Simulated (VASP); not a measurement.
## CuF2: how cutoff and mesh change the moments

How far do the magnetic moments of CuF2 depend on cutoff and mesh? The starting structure is a measured crystal structure from the Crystallography Open Database. The reference starts from antiferromagnetic moments, in one pattern that fits into this cell.

Program: VASP 6.6.1. Level of theory: Kohn-Sham DFT with plane waves and PAW; PBEsol. Results are calculated unless marked as measured.

**1. Set-up**

It takes space group P2_1/c (No. 14, monoclinic). The conventional cell has a = 3.320 Å, b = 4.540 Å, c = 5.343 Å, α = 90.00°, β = 121.44°, γ = 90.00°. Nearest to Cu lie 6 F at 1.91 to 2.31 Å. Nearest to F lie 3 Cu at 1.91 to 2.31 Å. Farther neighbours and most contacts between anions are not listed.

Structure file:

```cif
data_structure
_symmetry_space_group_name_H-M 'P2_1/c'
_symmetry_Int_Tables_number 14
_cell_length_a 3.3200
_cell_length_b 4.5400
_cell_length_c 5.3433
_cell_angle_alpha 90.000
_cell_angle_beta 121.437
_cell_angle_gamma 90.000
_cell_volume 68.72
loop_
_atom_site_label
_atom_site_type_symbol
_atom_site_symmetry_multiplicity
_atom_site_Wyckoff_symbol
_atom_site_fract_x
_atom_site_fract_y
_atom_site_fract_z
_atom_site_occupancy
Cu1 Cu 2 a 0.00000 0.50000 0.50000 1
F1 F 4 e 0.25600 0.20000 0.80000 1
```

**2. Reference run**

File INCAR:

```
SYSTEM = CuF2
PREC = Accurate
ENCUT = 480
EDIFF = 1E-06
NELM = 150
ISMEAR = 1
SIGMA = 0.15
LREAL = .FALSE.
ALGO = Normal
GGA = PS
NBANDS = 34
ISPIN = 2
MAGMOM = 0.6 -0.6 0 0 0 0
LMAXMIX = 4
LORBIT = 11
LWAVE = .FALSE.
LCHARG = .FALSE.
KPAR = 4
```

File POSCAR:

```
CuF2
1.0
    3.3200000000      0.0000000000      0.0000000000
    0.0000000000      4.5400000000      0.0000000000
   -2.7868682953      0.0000000000      4.5589330534
Cu F
2 4
Direct
    0.0000000000      0.5000000000      0.5000000000
    0.0000000000      0.0000000000      0.0000000000
    0.2560000000      0.2000000000      0.8000000000
    0.7440000000      0.7000000000      0.7000000000
    0.7440000000      0.8000000000      0.2000000000
    0.2560000000      0.3000000000      0.3000000000
```

File KPOINTS:

```
Automatic mesh
0
Gamma
10 8 6
0 0 0
```

The projector-augmented-wave data sets are Cu and F (PBE family, release 64).

Launch:

```sh
> mpirun -np 4 vasp_std
```

Output:

```text
[banner, memory and clock lines left out]
running    4 mpi-ranks, on    1 nodes
 distrk:  each k-point on    1 cores,    4 groups
 distr:  one band on    1 cores,    1 groups

 POSCAR found type information on POSCAR CuF
 POSCAR found :  2 types and       6 ions
|                                                                             |
|               ----> ADVICE to this user running VASP <----                  |
|                                                                             |
|     You enforced a specific xc type in the INCAR file but a different       |
|     [... a line on the potential file left out ...]
|     I HOPE YOU KNOW WHAT YOU ARE DOING!                                     |
|                                                                             |

 LDA part: xc-table for (Slater+PW92), standard interpolation
 POSCAR, INCAR and KPOINTS ok, starting setup
 FFT: planning ... GRIDC
 FFT: planning ... GRID_SOFT
 FFT: planning ... GRID
 WAVECAR not read
 entering main loop
       N       E                     dE             d eps       ncg     rms          rms(c)
DAV:   1     0.600054800367E+03    0.60005E+03   -0.23587E+04 22482   0.196E+03
DAV:   2     0.541692983013E+02   -0.54589E+03   -0.50177E+03 22954   0.473E+02
DAV:   3    -0.272538304537E+02   -0.81423E+02   -0.78116E+02 25308   0.202E+02
DAV:   4    -0.306610885385E+02   -0.34073E+01   -0.33813E+01 29794   0.450E+01
DAV:   5    -0.307182134718E+02   -0.57125E-01   -0.57036E-01 26912   0.549E+00    0.155E+01
DAV:   6    -0.258388544288E+02    0.48794E+01   -0.32106E+01 29402   0.995E+01    0.774E+00
DAV:   7    -0.252824984848E+02    0.55636E+00   -0.45604E+00 29842   0.749E+01    0.308E+00
DAV:   8    -0.252776831340E+02    0.48154E-02   -0.75206E-01 31954   0.731E+00    0.155E+00
DAV:   9    -0.252325478397E+02    0.45135E-01   -0.65948E-02 35582   0.814E+00    0.850E-01
DAV:  10    -0.252369002698E+02   -0.43524E-02   -0.21861E-02 33252   0.208E+00    0.393E-01
DAV:  11    -0.252362885213E+02    0.61175E-03   -0.22800E-03 33384   0.194E+00    0.916E-02
DAV:  12    -0.252364054691E+02   -0.11695E-03   -0.89140E-04 32940   0.346E-01    0.535E-02
DAV:  13    -0.252364167381E+02   -0.11269E-04   -0.15526E-04 32388   0.223E-01    0.228E-02
DAV:  14    -0.252364295185E+02   -0.12780E-04   -0.58601E-05 33762   0.750E-02    0.193E-02
DAV:  15    -0.252364328935E+02   -0.33749E-05   -0.33957E-06 18146   0.541E-02    0.977E-03
DAV:  16    -0.252364326879E+02    0.20553E-06   -0.38337E-06 12960   0.299E-02
   1 F= -.25236433E+02 E0= -.25238955E+02  d E =0.756709E-02  mag=    -0.0000
```

Wall time 1.7 min (4 MPI ranks of Intel Xeon Platinum 8488C (Sapphire Rapids), shared host); peak memory 2.1 GiB; 6.6 min of CPU time.

The logs omit lines about the potential files and the build; timing stands in the text.

Parts of OUTCAR (step 2):

```text
ion  position               nearest neighbor table
   1  0.000  0.500  0.500-   4 1.91   6 1.91   5 1.93   3 1.93   4 2.31   6 2.31
   2  0.000  0.000  0.000-   3 1.91   5 1.91   4 1.93   6 1.93   5 2.31   3 2.31
   3  0.256  0.200  0.800-   2 1.91   1 1.93   2 2.31
   4  0.744  0.700  0.700-   1 1.91   2 1.93   1 2.31
   5  0.744  0.800  0.200-   2 1.91   1 1.93   2 2.31
   6  0.256  0.300  0.300-   1 1.91   2 1.93   1 2.31

  LATTYP: Found a simple monoclinic cell.
 ALAT       =     3.3200000000
 B/A-ratio  =     1.3674698795
 C/A-ratio  =     1.3825301205
 COS(beta)  =    -0.1161506982

 Subroutine GETGRP returns: Found  4 space group operations
 (whereof  2 operations were pure point group operations)

The static configuration has the point symmetry S_2 .
 The point group associated with its full space group is C_2h.

 Found    160 irreducible k-points:

   k-points           NKPTS =    160   k-points in BZ     NKDIM =    160   number of bands    NBANDS=     34

   dimension x,y,z NGX =    24 NGY =   32 NGZ =   40
   dimension x,y,z NGXF=    48 NGYF=   64 NGZF=   80

   ENCUT  =  480.0 eV  35.28 Ry    5.94 a.u.   5.93  8.11  9.55*2*pi/ulx,y,z

   NELECT =      50.0000    total number of electrons

 k-points in reciprocal lattice and weights: Automatic mesh
   0.00000000  0.00000000  0.00000000       0.002
   0.10000000  0.00000000  0.00000000       0.004
   0.20000000  0.00000000  0.00000000       0.004
   0.30000000  0.00000000  0.00000000       0.004
   0.40000000  0.00000000  0.00000000       0.004
   0.50000000  0.00000000  0.00000000       0.002
   0.00000000  0.12500000  0.00000000       0.004
   0.10000000  0.12500000  0.00000000       0.008
   0.20000000  0.12500000  0.00000000       0.008
[...]
0.40000000  0.50000000  0.50000000       0.004
   0.50000000  0.50000000  0.50000000       0.002

 average (electrostatic) potential at core
       1 -68.9355       2 -68.9355       3 -77.3838       4 -77.3838       5 -77.3838
       6 -77.3838

 E-fermi :   1.5100

 spin component 1
 k-point     1 :       0.0000    0.0000    0.0000
  band No.  band energies     occupation
    ...
     21       0.0325      1.00000
     22       0.3453      1.00000
     23       0.6247      1.00000
     24       1.1859      1.00460
     25       1.4993      0.56003
     26       2.3022     -0.00000
     27       4.7360      0.00000
     28      10.0918      0.00000
     29      10.2175      0.00000
     30      11.0958      0.00000
    ...

 k-point     2 :       0.1000    0.0000    0.0000
  band No.  band energies     occupation
    ...
     21       0.1060      1.00000
     22       0.4342      1.00000
     23       0.5981      1.00000
     24       1.0927      1.00030
     25       1.3995      0.97196
     26       2.2904     -0.00000
     27       5.0744      0.00000
     28      10.2901      0.00000
     29      10.3663      0.00000
     30      11.2951      0.00000
    ...

 k-point     3 :       0.2000    0.0000    0.0000
  band No.  band energies     occupation
    ...
     21       0.2339      1.00000
     22       0.5303      1.00000
     23       0.6523      1.00000
     24       0.8448      1.00000
     25       1.1518      1.00189
     26       2.2735     -0.00000
     27       5.9800      0.00000
     28      10.4162      0.00000
     29      11.0252      0.00000
     30      11.8073      0.00000
    ...

 k-point     4 :       0.3000    0.0000    0.0000
  band No.  band energies     occupation
    ...
     21       0.3204      1.00000
     22       0.4449      1.00000
     23       0.5566      1.00000
     24       0.7268      1.00000
     25       1.0762      1.00017
     26       2.2762     -0.00000
     27       7.2072      0.00000
     28      10.5211      0.00000
     29      11.5030      0.00000
     30      12.0768      0.00000
    ...

 k-point     5 :       0.4000    0.0000    0.0000
  band No.  band energies     occupation
    ...
     21       0.2361      1.00000
     22       0.3897      1.00000
     23       0.4602      1.00000
     24       0.5604      1.00000
     25       1.2918      1.02963
     26       2.2973     -0.00000
     27       8.5232      0.00000
     28      10.6327      0.00000
     29      11.0800      0.00000
     30      11.5214      0.00000
    ...

 k-point     6 :       0.5000    0.0000    0.0000
  band No.  band energies     occupation
    ...
     21       0.1843      1.00000
     22       0.3439      1.00000
     23       0.4502      1.00000
     24       0.5423      1.00000
     25       1.3880      0.99326
     26       2.3104     -0.00000
     27       9.4605      0.00000
     28      10.3685      0.00000
     29      10.7648      0.00000
     30      11.1282      0.00000
    ...

  Total       -0.3476815     -0.6654614     -0.7443356      0.0000000      0.0000000      0.0558777
  in kB       -8.1065301    -15.5158749    -17.3549042      0.0000000      0.0000000      1.3028437
  external PRESSURE =     -13.6591031 kB  Pullay stress =       0.0000000 kB

  energy-cutoff  :      480.00
  volume of cell :       68.72
      direct lattice vectors                 reciprocal lattice vectors
     3.320000000  0.000000000  0.000000000     0.301204819  0.000000000  0.184126012
     0.000000000  4.540000000  0.000000000     0.000000000  0.220264317  0.000000000
    -2.786868295  0.000000000  4.558933053     0.000000000  0.000000000  0.219349569

 POSITION                                       TOTAL-FORCE (eV/Angst)
 -----------------------------------------------------------------------------------
     -1.39343      2.27000      2.27947        -0.000000     -0.000000      0.000000
      0.00000      0.00000      0.00000        -0.000000     -0.000000      0.000000
     -1.37957      0.90800      3.64715         0.001400      0.155099     -0.156916
      0.51927      3.17800      3.19125        -0.001400      0.155099      0.156916
      1.91271      3.63200      0.91179        -0.001400     -0.155099      0.156916
      0.01386      1.36200      1.36768         0.001400     -0.155099     -0.156916
 -----------------------------------------------------------------------------------
    total drift:                                0.000000      0.000000     -0.000000

  FREE ENERGIE OF THE ION-ELECTRON SYSTEM (eV)
  ---------------------------------------------------
  free  energy   TOTEN  =       -25.2364326879 eV

  energy  without entropy=      -25.2439997821  energy(sigma->0) =      -25.23895505

 total charge
# of ion       s       p       d       tot
------------------------------------------
    1        0.300   0.335   9.087   9.722
    2        0.300   0.335   9.087   9.722
    3        1.742   4.326   0.000   6.068
    4        1.742   4.326   0.000   6.068
    5        1.742   4.326   0.000   6.068
    6        1.742   4.326   0.000   6.068
--------------------------------------------------
tot          7.567  17.974  18.174  43.715

 magnetization (x)
# of ion       s       p       d       tot
------------------------------------------
    1       -0.004  -0.003   0.571   0.564
    2        0.004   0.003  -0.571  -0.564
    3        0.000  -0.000   0.000  -0.000
    4       -0.000   0.000   0.000   0.000
    5        0.000  -0.000   0.000  -0.000
    6       -0.000   0.000   0.000   0.000
--------------------------------------------------
tot          0.000   0.000   0.000   0.000

[... 1 further part left out ...]
```

The PAW data sets were made with PBE, which is usual practice but a small mismatch for other functionals. Methfessel-Paxton smearing is not meant for a cell with a gap.

Reference: the moments inside the Cu spheres have a mean size of 0.56 μB, and the cell carries 0.00 μB, with a gap of 0.03 eV on the mesh.

**3. Run with a 6×4×4 mesh**

Against step 2 the input has a 6×4×4 mesh.

INCAR is that of step 2.

POSCAR is that of step 2.

File KPOINTS:

```
Automatic mesh
0
Gamma
6 4 4
0 0 0
```

Launch:

```sh
> mpirun -np 4 vasp_std
```

Output:

```text
[banner, memory and clock lines left out]
running    4 mpi-ranks, on    1 nodes
[...]
[... a notice as in an earlier step ...]

 LDA part: xc-table for (Slater+PW92), standard interpolation
 POSCAR, INCAR and KPOINTS ok, starting setup
[...]
entering main loop
       N       E                     dE             d eps       ncg     rms          rms(c)
DAV:   1     0.599303878001E+03    0.59930E+03   -0.23551E+04  5904   0.196E+03
DAV:   2     0.534976669857E+02   -0.54581E+03   -0.50075E+03  6000   0.474E+02
DAV:   3    -0.273575554965E+02   -0.80855E+02   -0.77713E+02  6644   0.201E+02
DAV:   4    -0.306625884522E+02   -0.33050E+01   -0.32798E+01  7782   0.443E+01
[...]
DAV:  14    -0.252367063754E+02   -0.13223E-04   -0.55444E-05  8820   0.727E-02    0.189E-02
DAV:  15    -0.252367094080E+02   -0.30327E-05   -0.28461E-06  4704   0.511E-02    0.957E-03
DAV:  16    -0.252367093538E+02    0.54265E-07   -0.41659E-06  3840   0.299E-02
   1 F= -.25236709E+02 E0= -.25239121E+02  d E =0.723549E-02  mag=     0.0000
```

Elapsed: 40 s, on 4 MPI ranks; peak memory 1.1 GiB.

Parts of OUTCAR (step 3):

```text
  Total       -0.3497984     -0.6622517     -0.7427633      0.0000000      0.0000000      0.0482243
  in kB       -8.1558882    -15.4410385    -17.3182454      0.0000000      0.0000000      1.1243970
  external PRESSURE =     -13.6383907 kB  Pullay stress =       0.0000000 kB

 POSITION                                       TOTAL-FORCE (eV/Angst)
 -----------------------------------------------------------------------------------
     -1.39343      2.27000      2.27947         0.000000      0.000000     -0.000000
      0.00000      0.00000      0.00000         0.000000      0.000000     -0.000000
     -1.37957      0.90800      3.64715         0.005207      0.153782     -0.155600
      0.51927      3.17800      3.19125        -0.005207      0.153782      0.155600
      1.91271      3.63200      0.91179        -0.005207     -0.153782      0.155600
      0.01386      1.36200      1.36768         0.005207     -0.153782     -0.155600
 -----------------------------------------------------------------------------------
    total drift:                                0.000000      0.000000     -0.000000

  FREE ENERGIE OF THE ION-ELECTRON SYSTEM (eV)
  ---------------------------------------------------
  free  energy   TOTEN  =       -25.2367093538 eV

  energy  without entropy=      -25.2439448393  energy(sigma->0) =      -25.23912118

 magnetization (x)
# of ion       s       p       d       tot
------------------------------------------
    1       -0.004  -0.003   0.571   0.563
    2        0.004   0.003  -0.571  -0.563
    3        0.000  -0.001   0.000  -0.000
    4       -0.000   0.001   0.000   0.000
    5        0.000  -0.001   0.000  -0.000
    6       -0.000   0.001   0.000   0.000
--------------------------------------------------
tot          0.000   0.000   0.000   0.000

[... 1 part as in an earlier step ...]

[... 2 further parts left out ...]
[key lines of the parts left out:]
E-fermi :   1.5052
```

A 6×4×4 mesh: the moments inside the Cu spheres have a mean size of 0.56 μB, and the cell carries 0.00 μB, with a gap of 0.03 eV on the mesh.

**4. Run with a 14×10×10 mesh**

Against step 2 the input has a 14×10×10 mesh.

INCAR is that of step 3.

POSCAR is that of step 3.

File KPOINTS:

```
Automatic mesh
0
Gamma
14 10 10
0 0 0
```

Launch:

```sh
> mpirun -np 4 vasp_std
```

Output:

```text
[... set-up lines as in an earlier step ...]
 entering main loop
       N       E                     dE             d eps       ncg     rms          rms(c)
DAV:   1     0.601077269753E+03    0.60108E+03   -0.23541E+04 60560   0.196E+03
DAV:   2     0.535718976173E+02   -0.54751E+03   -0.50242E+03 62140   0.473E+02
DAV:   3    -0.272952744905E+02   -0.80867E+02   -0.77629E+02 68122   0.201E+02
DAV:   4    -0.306630550930E+02   -0.33678E+01   -0.33412E+01 80520   0.449E+01
[...]
DAV:  14    -0.252362573742E+02   -0.12793E-04   -0.60423E-05 90630   0.762E-02    0.195E-02
DAV:  15    -0.252362608934E+02   -0.35192E-05   -0.35661E-06 49824   0.555E-02    0.981E-03
DAV:  16    -0.252362606525E+02    0.24088E-06   -0.38983E-06 34554   0.301E-02
   1 F= -.25236261E+02 E0= -.25238799E+02  d E =0.761415E-02  mag=    -0.0000
```

Run time: 5.8 min. Hardware: 4 MPI ranks; peak memory 4.4 GiB; 23 min of CPU time.

(Part 1 of 2 ends here.)

[Lines on the potential files, build, host, timing and source positions are cut from VASP's logs without a mark.]

[Logs are printed without paths, hosts, clocks, repeated set-up lines and the standing remarks that a program may print on its own settings, such as how far it seeks lower states.]

[Hosts, paths, dates, database ids (printed as entryN), source tags and the programs' standing remarks are cut or masked in the printed files.]
